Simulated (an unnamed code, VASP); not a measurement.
# BeGa26As27: VASP beside the unnamed code, part 2 of 2

Aim: how closely do two programs agree when they are given the same cell, functional and k mesh?  The structure shown is the end of the VASP relaxation below.

VASP 6.6.1 and the unnamed code.

So far: Starting point; VASP: relaxation, PBEsol.

## Step 3: unnamed code: single point, PBEsol

Level of this step: the unnamed code beside VASP: Kohn-Sham DFT, plane waves, PBEsol (unnamed code).

The unnamed code runs on its default PAW (the set named soft_2) files.

The same cell, functional, mesh and smearing now go to the unnamed code, which takes its cutoff from its data sets.

input.yaml

```yaml
crystal:
  lattice:
    - [0.0, 8.52356621, 8.52356621]
    - [8.52356621, 0.0, 8.52356621]
    - [8.52356621, 8.52356621, 0.0]
  atoms:
    - { symbol: As, position: [0.25004904, 0.25001621, 0.24998969] }
    - { symbol: As, position: [0.24973158, 0.24924828, 0.58374306] }
    - { symbol: As, position: [0.2495009, 0.24938204, 0.91727828] }
    - { symbol: As, position: [0.24918622, 0.58407033, 0.24945438] }
    - { symbol: As, position: [0.24990674, 0.5833884, 0.58335789] }
    - { symbol: As, position: [0.24967306, 0.58373206, 0.91728223] }
    - { symbol: As, position: [0.24957848, 0.91728042, 0.24947812] }
    - { symbol: As, position: [0.24946246, 0.91728671, 0.58401496] }
    - { symbol: As, position: [0.23284767, 0.92235346, 0.9226673], spin: 0.6 }
    - { symbol: As, position: [0.58397083, 0.24959309, 0.24913725] }
    - { symbol: As, position: [0.58338847, 0.24987546, 0.58337311] }
    - { symbol: As, position: [0.58417023, 0.24916843, 0.91731436] }
    - { symbol: As, position: [0.5833649, 0.58340378, 0.24989014] }
    - { symbol: As, position: [0.58337493, 0.58338136, 0.58335577] }
    - { symbol: As, position: [0.5827249, 0.58305534, 0.91710579] }
    - { symbol: As, position: [0.58404323, 0.91731548, 0.24939716] }
    - { symbol: As, position: [0.58271859, 0.91719556, 0.58295537] }
    - { symbol: As, position: [0.58289897, 0.91718324, 0.91718176] }
    - { symbol: As, position: [0.91726532, 0.24975807, 0.24921436] }
    - { symbol: As, position: [0.91728302, 0.2491767, 0.58388655] }
    - { symbol: As, position: [0.92249682, 0.23388472, 0.92121762] }
    - { symbol: As, position: [0.91728858, 0.58404951, 0.24966058] }
    - { symbol: As, position: [0.9171121, 0.58347146, 0.58229585] }
    - { symbol: As, position: [0.9171128, 0.58297222, 0.91711127] }
    - { symbol: As, position: [0.9220706, 0.92340702, 0.23296573], spin: 0.6 }
    - { symbol: As, position: [0.91715309, 0.91720233, 0.58302482] }
    - { symbol: As, position: [0.92257399, 0.92172888, 0.92265613], spin: 0.6 }
    - { symbol: Be, position: [0.99962059, 0.00060381, 0.9997866], spin: 0.6 }
    - { symbol: Ga, position: [0.99840604, 0.99863259, 0.33141196] }
    - { symbol: Ga, position: [0.99835199, 0.99796996, 0.67267633] }
    - { symbol: Ga, position: [0.99830744, 0.3313386, 0.99800332] }
    - { symbol: Ga, position: [0.9995609, 0.33362451, 0.33347997] }
    - { symbol: Ga, position: [0.99856269, 0.3318037, 0.6711255] }
    - { symbol: Ga, position: [0.99852666, 0.67168441, 0.99859505] }
    - { symbol: Ga, position: [0.99804581, 0.67344348, 0.33065415] }
    - { symbol: Ga, position: [0.99926402, 0.66699884, 0.66685542] }
    - { symbol: Ga, position: [0.33128068, 0.99825077, 0.99829998] }
    - { symbol: Ga, position: [0.33362557, 0.9995654, 0.33358639] }
    - { symbol: Ga, position: [0.33109167, 0.99802947, 0.67273223] }
    - { symbol: Ga, position: [0.33375744, 0.33329408, 0.99954265] }
    - { symbol: Ga, position: [0.33354651, 0.33362182, 0.33330656] }
    - { symbol: Ga, position: [0.33297293, 0.3329603, 0.66705964] }
    - { symbol: Ga, position: [0.33109374, 0.67236945, 0.9983805] }
    - { symbol: Ga, position: [0.33294215, 0.66701878, 0.33293424] }
    - { symbol: Ga, position: [0.33294978, 0.66712312, 0.66701012] }
    - { symbol: Ga, position: [0.67259356, 0.99803737, 0.99825836] }
    - { symbol: Ga, position: [0.67208704, 0.99845228, 0.33133013] }
    - { symbol: Ga, position: [0.66690762, 0.99920081, 0.666979] }
    - { symbol: Ga, position: [0.67245628, 0.33139828, 0.9979482] }
    - { symbol: Ga, position: [0.66700245, 0.33297434, 0.33294347] }
    - { symbol: Ga, position: [0.66700909, 0.3329414, 0.66711323] }
    - { symbol: Ga, position: [0.66685382, 0.66700317, 0.99924136] }
    - { symbol: Ga, position: [0.6670602, 0.66711425, 0.33292269] }
    - { symbol: Ga, position: [0.66686432, 0.66701683, 0.66688238] }
hamiltonian:
  xc: pbesol
  pseudopotentials: { kind: paw }
magnetization:
  spin_polarized: true
kpoints:
  mp_grid: { grid: [2, 2, 2] }
scf:
  occupations: { method: gaussian, width: 0.05 }
  n_extra_bands: 20
output:
  forces: true
  eigenvalues: true
  write_density: true
  write_potential: true
  elf: true
  volumetric_format: npy
```

Started as:

```console
dft run input.yaml --threads 4 --pin off --max-ram 18432MiB --backend cpu --events-out ev --progress --plain --runs-dir out
```

Numbers of over 12 decimals in the logs are rounded to 6 here.

Log:

```text
Warning: the band count 393 (scf.n_extra_bands) hosts the net moment |M| = 2.4000 μB (N_el = 745) but caps the reachable moment at 2·n_bands − N_el = 41.0000 μB, below the 449 bands that the automatic rule leaves for it — a moment growing past the seed, or the majority channel's smearing tail, pins there with fewer empty majority states than that count leaves; raise or omit scf.n_extra_bands unless the cap is intended
scf.n_extra_bands = 20 over 373 filled bands (N_el = 745.0): the run solves 393 bands
Engine: dft, aarch64-unknown-linux-gnu
Pseudopotentials: kind: paw
Pseudopotential: As, paw, valence charge 15, recommended cutoff 420 eV (normal), As.paw
Pseudopotential: Be, paw, valence charge 2, recommended cutoff 420 eV (normal), Be.paw
Pseudopotential: Ga, paw, valence charge 13, recommended cutoff 420 eV (normal), Ga.paw
Functional definition: PBEsol
  exchange = pbesol_x
  correlation = pbesol_c
Crystal: 54 atoms, lattice volume = 1238.494 Å³
Basis set: ecut = 420 eV, 24213 PW (Γ), exchange–correlation on 162×162×162 points (8 copies of the dense FFT grid, shifted against one another)
Bands: 393, of which v1, the nominal top of the filled ones, is band 373 counted from 1 (372 counted from 0)
Symmetry: 1 space group operations
Space group: P1 (ITA 1), of the structure as read, at distance tolerance 1.1e-4 Å
Magnetic group: BNS 1.1 (UNI 1), of the structure as read, at distance tolerance 1.1e-4 Å
k-points: 8
Non-local potential: As, projectors of the file, l = 0: 2, l = 1: 2, l = 2: 3, l = 3: 1
Non-local potential: Be, projectors of the file, l = 0: 2, l = 1: 2, l = 2: 1
Non-local potential: Ga, projectors of the file, l = 0: 2, l = 1: 2, l = 2: 3, l = 3: 1
PAW form: soft (Blöchl's): semilocal exchange-correlation on the pseudo side does not see the compensation charge
PAW frozen core: As, regenerated for the run's functional, and the local potential with it (the file was generated under x = pbe(κ = 0.804, μ = 0.219515), c = pbe(β = 0.066725))
PAW frozen core: Be, regenerated for the run's functional, and the local potential with it (the file was generated under x = pbe(κ = 0.804, μ = 0.219515), c = pbe(β = 0.066725))
PAW frozen core: Ga, regenerated for the run's functional, and the local potential with it (the file was generated under x = pbe(κ = 0.804, μ = 0.219515), c = pbe(β = 0.066725))
PAW one-centre angular grid: As, 590 points (default); XC on 64 Gauss nodes
PAW one-centre angular grid: Be, 110 points (default); XC on 64 Gauss nodes
PAW one-centre angular grid: Ga, 590 points (default); XC on 64 Gauss nodes
Initial density: superposition of atomic densities (chi_scale 0.1, normalization cell, long waves kept (reshape's long-wave potential 0.05 eV rms))
Starting moments: Σ|m| = 2.4 μB on 4 of 54 sites
Initial wavefunctions: pseudopotential atomic-orbital guess
Functional: x = pbesol(κ = 0.804, μ = 0.123457), c = pbesol(β = 0.046)
iter 1 solved again at ethr=2.44e-3 eV; its pass at ethr=3.10e-3 eV (dr2=1.82e1 eV) is discarded
SCF iter   1: F=—  HF=-227385.268424 eV  |F-HF|=—  |Δ(HF+E_count)|=         —  Δρ=2.10e-2 (↑2.06e-2 ↓2.10e-2)  dr2=1.82e1  dr2_m=1.38e0  M=0.076 μB ∫|m|=0.322 μB  β_m=0.30  ethr=2.44e-3  ⟨swp⟩=1.0  Hψ=33830  notcnv=0
preconditioner: auto → Resta (q_TF=auto, 2.507 Å⁻¹)  ε∞=4.6  [insulator: Δε(μ)=0.300 eV  Ē_g=12.051 eV  σ=0.050 eV  W_gap=0.86  n_scr=330 (ndim 8)  ℏωp=23.0 eV  f_vac=0.002  D(μ)=12.58/eV (n_scr^D=58)  ε∞_Penn≈4.6]
spin=Collinear: Resta preconditioning applied to the charge; magnetization (m = ρ↑ − ρ↓) channel mixes plain (no charge-response kernel on spin).
SCF iter   2: F=—  HF=-227382.803917 eV  |F-HF|=—  |Δ(HF+E_count)|=    2.46e0  Δρ=1.54e-2 (↑1.51e-2 ↓1.54e-2)  dr2=8.84e0  dr2_m=6.80e-1  M=0.103 μB ∫|m|=0.252 μB  β_m=0.30  ethr=2.44e-3  ⟨swp⟩=2.0  Hψ=6667  notcnv=0
SCF iter   3: F=—  HF=-227380.970426 eV  |F-HF|=—  |Δ(HF+E_count)|=    1.83e0  Δρ=6.56e-3 (↑6.56e-3 ↓6.56e-3)  dr2=7.47e-1  dr2_m=3.35e-1  M=0.145 μB ∫|m|=0.231 μB  β_m=0.30  ethr=1.19e-3  ⟨swp⟩=2.8  Hψ=10109  notcnv=0  defer=90
SCF iter   4: F=—  HF=-227380.905254 eV  |F-HF|=—  |Δ(HF+E_count)|=   6.52e-2  Δρ=4.15e-3 (↑4.02e-3 ↓4.15e-3)  dr2=1.20e-1  dr2_m=1.66e-1  M=0.106 μB ∫|m|=0.181 μB  β_m=0.30  ethr=1.00e-4  ⟨swp⟩=2.0  Hψ=10968  notcnv=0  defer=184
SCF iter   5: F=—  HF=-227380.926122 eV  |F-HF|=—  |Δ(HF+E_count)|=   2.09e-2  Δρ=2.85e-3 (↑2.77e-3 ↓2.85e-3)  dr2=3.16e-2  dr2_m=8.28e-2  M=0.078 μB ∫|m|=0.141 μB  β_m=0.30  ethr=1.61e-5  ⟨swp⟩=2.0  Hψ=7372  notcnv=0  defer=184
SCF iter   6: F=—  HF=-227380.942347 eV  |F-HF|=—  |Δ(HF+E_count)|=   1.62e-2  Δρ=1.95e-3 (↑1.93e-3 ↓1.95e-3)  dr2=9.75e-3  dr2_m=4.12e-2  M=0.060 μB ∫|m|=0.111 μB  β_m=0.30  ethr=4.24e-6  ⟨swp⟩=2.0  Hψ=10058  notcnv=0  defer=184
SCF iter   7: F=—  HF=-227380.952101 eV  |F-HF|=—  |Δ(HF+E_count)|=   9.75e-3  Δρ=1.36e-3 (↑1.36e-3 ↓1.35e-3)  dr2=1.10e-3  dr2_m=2.05e-2  M=0.047 μB ∫|m|=0.088 μB  β_m=0.30  ethr=1.31e-6  ⟨swp⟩=3.0  Hψ=11978  notcnv=0  defer=184
Mixer restart at iter 7: flushing history
spin-set hold released at iteration 7 (site moments contracting): the magnetisation degrees of freedom join the quasi-Newton model from the next iteration; the mixer history was flushed
SCF iter   8: F=—  HF=-227380.954942 eV  |F-HF|=—  |Δ(HF+E_count)|=   2.84e-3  Δρ=9.60e-4 (↑9.60e-4 ↓9.57e-4)  dr2=6.20e-4  dr2_m=1.03e-2  M=0.036 μB ∫|m|=0.070 μB  β_m=0.65  ethr=1.48e-7  ⟨swp⟩=2.0  Hψ=8834  notcnv=0  defer=184
SCF iter   9: F=—  HF=-227380.958713 eV  |F-HF|=—  |Δ(HF+E_count)|=   3.77e-3  Δρ=4.84e-5 (↑4.84e-5 ↓4.34e-5)  dr2=4.67e-5  dr2_m=1.70e-5  M=0.005 μB ∫|m|=0.014 μB  β_m=0.64  ethr=8.32e-8  ⟨swp⟩=2.5  Hψ=10264  notcnv=0  defer=184
SCF iter  10: F=—  HF=-227380.959094 eV  |F-HF|=—  |Δ(HF+E_count)|=   3.81e-4  Δρ=2.87e-5 (↑2.87e-5 ↓2.82e-5)  dr2=1.77e-5  dr2_m=5.47e-6  M=0.003 μB ∫|m|=0.008 μB  β_m=0.76  ethr=6.27e-9  ⟨swp⟩=2.0  Hψ=12217  notcnv=0  defer=192
SCF iter  11: F=—  HF=-227380.959124 eV  |F-HF|=—  |Δ(HF+E_count)|=   2.99e-5  Δρ=1.31e-5 (↑1.24e-5 ↓1.31e-5)  dr2=5.51e-6  dr2_m=1.07e-6  M=0.001 μB ∫|m|=0.004 μB  β_m=0.86  ethr=2.37e-9  ⟨swp⟩=2.0  Hψ=10251  notcnv=0  defer=192
SCF iter  12: F=—  HF=-227380.959133 eV  |F-HF|=—  |Δ(HF+E_count)|=   9.69e-6  Δρ=6.02e-6 (↑6.02e-6 ↓5.58e-6)  dr2=1.19e-6  dr2_m=5.66e-8  M=0.000 μB ∫|m|=0.001 μB  β_m=0.69  ethr=7.39e-10  ⟨swp⟩=2.0  Hψ=10218  notcnv=0  defer=192
SCF iter  13: F=—  HF=-227380.959134 eV  |F-HF|=—  |Δ(HF+E_count)|=   8.07e-8  Δρ=1.16e-6 (↑1.16e-6 ↓1.12e-6)  dr2=8.74e-8  dr2_m=3.95e-9  M=-0.000 μB ∫|m|=0.000 μB  β_m=0.85  ethr=1.34e-11  ⟨swp⟩=10.7  Hψ=53155  notcnv=0
SCF iter  14: F=—  HF=-227380.959134 eV  |F-HF|=—  |Δ(HF+E_count)|=   9.67e-8  Δρ=4.07e-7 (↑4.07e-7 ↓3.54e-7)  dr2=5.06e-9  dr2_m=1.05e-9  M=-0.000 μB ∫|m|=0.000 μB  β_m=0.84  ethr=1.17e-11  ⟨swp⟩=6.0  Hψ=36082  notcnv=0
SCF iter  15: F=-227380.959134 eV  HF=-227380.959134 eV  |F-HF|=2.62e-10  |Δ(HF+E_count)|=   4.69e-9  Δρ=1.42e-7 (↑1.32e-7 ↓1.42e-7)  dr2=4.09e-10  dr2_m=1.53e-10  M=-0.000 μB ∫|m|=0.000 μB  ethr=1.00e-12  ⟨swp⟩=6.0  Hψ=36079  notcnv=0
SCF 1 converged in 15 iterations: F = -227380.959134 eV  dr2 = 4.09e-10
  greatest PAW one-centre occupation: 0.999 electrons in one spin orbital (limit 2), on the As atom at site 8 (counted from 0), in its partial waves of l = 2
WARN: the starting moments were not kept: the SCF closed with an absolute magnetisation of 5.1e-5 μB, where they sum to 2.4 μB in size (4 sites). That is at most 0.1 of that sum. Measured as dr2_m measures the in/out step, that magnetisation stands 2.6e-11 eV from none, at or under the dr2_threshold of 1.0e-7 eV: it is no larger than a step whose dr2_m would equal this threshold. The system may hold no moment; this S [...]
SCF converged after 15 iterations
Magnetization: -0.0000 μB (372.5000 up, 372.5000 down)
Absolute magnetization: 0.0001 μB (∫|ρ↑−ρ↓|, with the PAW one-centre terms)
Spin contamination: 0.0000 ħ² per cell (⟨S²⟩ above its minimum at these occupations)
Per-site moments (μB) at R_I (Å): [(-3.142081349872715e-7, 1.016679), (-4.6025811489106967e-7, 1.016070), (-4.565808140140973e-7, 1.015862), (-4.7457019309524923e-7, 1.015723), (-1.4711223391600777e-7, 1.016695), (-4.7324109422010677e-7, 1.016078), (-5.286479618847021e-7, 1.016036), (-5.261913302619365e-7, 1.015639), (-8.526443126844297e-7, 0.946881), (-4.597287727769321e-7, 1.015865), (-1.0545758333040867e-7, 1.0166 [...]
Free energy (F): -227380.959134 eV
Harris-Foulkes:  -227380.959134 eV  (|F-HF|=2.62e-10)
Internal energy: -227380.943092 eV  (E = F + TS)
E sigma→0 (E₀):  -227380.951113 eV
Entropy (-TS):   -0.016041 eV (-0.297 meV/atom)
Fermi energy:    7.434614 eV
--- Per-component energies (eV) ---
  E_band       = -8694.870718
  E_kinetic    = 5809.256818
  E_local      = -104969.607327  (includes V_loc(G=0)·N_el)
  E_nonlocal   = -6962.050721
  E_hartree    = 52779.859271
  E_xc         = -3915.366431
  E_vxc        = -3658.722099  (∫ρ·V_xc dr)
  E_paw        = -99165.799701  (= ΣΔE_a)
  E_vpaw       = -4473.464449  (= ΣTr[D̂ρ^β])
  E_aug_tail   = -0.002846  (compensation charges beyond the density's cutoff)
  E_ewald      = -71005.772684
  E_core_change = 48.540529  (= ΣΔE_core)
  E_smearing   = -0.016041  (= −TS)
  E_closure    = -0.000000  (closes the sum)
  Σ components = -227380.959134   (vs F -227380.959134, Δ=0.00e0)
--- Forces (eV/Å), atoms counted from 1 ---
  atom   1  As     0.00046363    -0.00072230    -0.00047189
  atom   2  As     0.00825009    -0.00412121     0.00009657
  atom   3  As     0.00036343    -0.00434785    -0.00000167
  atom   4  As     0.00131131     0.00216013     0.00508992
  atom   5  As     0.00443865    -0.00376911    -0.00521492
  atom   6  As     0.00122178    -0.00414277    -0.00046025
  atom   7  As     0.00078472    -0.00200165    -0.00305370
  atom   8  As    -0.00139911     0.00129894    -0.00363065
  atom   9  As    -0.03759170     0.03004786     0.03773959
  atom  10  As     0.00278323     0.00150295     0.00273004
  atom  11  As    -0.00502033     0.00370651    -0.00379489
  atom  12  As     0.00085374    -0.00385717     0.00455645
  atom  13  As    -0.00385808    -0.00417630     0.00476685
  atom  14  As     0.00386086     0.00571871     0.00348409
  atom  15  As    -0.00340591     0.00266359     0.00399190
  atom  16  As    -0.00061288     0.00170896    -0.00255434
  atom  17  As     0.00139128     0.00469961     0.00272001
  atom  18  As    -0.00431529    -0.00057479    -0.00070910
  atom  19  As    -0.00117926    -0.00107761    -0.00118132
  atom  20  As     0.00674664     0.00072392     0.00533759
  atom  21  As     0.03536852    -0.01880430     0.01690599
  atom  22  As    -0.00260514    -0.00612012    -0.00061399
  atom  23  As     0.00299671     0.00727744    -0.00520696
  atom  24  As    -0.00397933    -0.00211673    -0.00176647
[...]
atom  47  Ga    -0.00285240    -0.00602943     0.00777715
  atom  48  Ga    -0.00538051     0.00563820    -0.00326498
  atom  49  Ga    -0.00295705     0.00385172    -0.00430471
  atom  50  Ga    -0.00390285     0.00141948     0.00277947
  atom  51  Ga    -0.00321590     0.00364624     0.00284229
  atom  52  Ga    -0.00874042    -0.00314852     0.00632468
  atom  53  Ga    -0.00023250     0.00118710     0.00152269
  atom  54  Ga     0.00437599     0.00759214     0.00697851
  max |Σ_I F_I| component: 7.25e-8 eV/Å
--- Band table (eV; the first three rows and the last of 16) ---
  k-point 0 ↑: bands = [... 369 lower, 6.8864, 7.7422, 7.7424, 7.7430, 8.1123, 8.7961, 8.7968, 8.7971, ... 16 higher]
  k-point 1 ↑: bands = [... 369 lower, 7.3586, 7.3592, 7.3904, 7.3916, 8.6429, 9.2556, 9.2869, 9.4597, ... 16 higher]
  k-point 2 ↑: bands = [... 369 lower, 7.3585, 7.3594, 7.3902, 7.3914, 8.6426, 9.2557, 9.2856, 9.4602, ... 16 higher]
  k-point 7 ↓: bands = [... 369 lower, 7.3583, 7.3595, 7.3905, 7.3919, 8.6429, 9.2554, 9.2868, 9.4607, ... 16 higher]
```

Elapsed: 11 min, on 4 threads of Arm Neoverse V1, shared host; peak memory 12 GiB.

## Step 4: Side by side

Known differences besides the PAW data sets themselves: the data sets hold 745 valence electrons in the unnamed code (default PAW (the set named soft_2) files) and 215 in VASP; the cutoff is 420 eV in the unnamed code and 300 eV in VASP (PREC = Normal, projectors in real space); the unnamed code makes its cores anew for this functional, VASP keeps those of its PBE data sets; VASP leaves aspherical gradient terms in its spheres out (LASPH is not set), the unnamed code keeps them. Total energies have different zeros and are not compared.

At this near-relaxed geometry the largest component of a force difference is 36 meV/Å.

## Step 5: Results

* r.m.s. force difference (single point, PBEsol): 9.8 meV/Å

**Reading.** The r.m.s. force difference is 9.8 meV/Å (single point, PBEsol), within the 12 meV/Å picked in this series as the mark of a large difference. Differences of this kind measure data sets and numerical settings, not the functional's error against experiment.

[Lines on the potential files, build, host, timing and source positions are cut from VASP's logs without a mark.]

[Logs are printed without paths, hosts, clocks, repeated set-up lines and the standing remarks that a program may print on its own settings, such as how far it seeks lower states.]

[Hosts, paths, dates, database ids (printed as entryN), source tags and the programs' standing remarks are cut or masked in the printed files.]
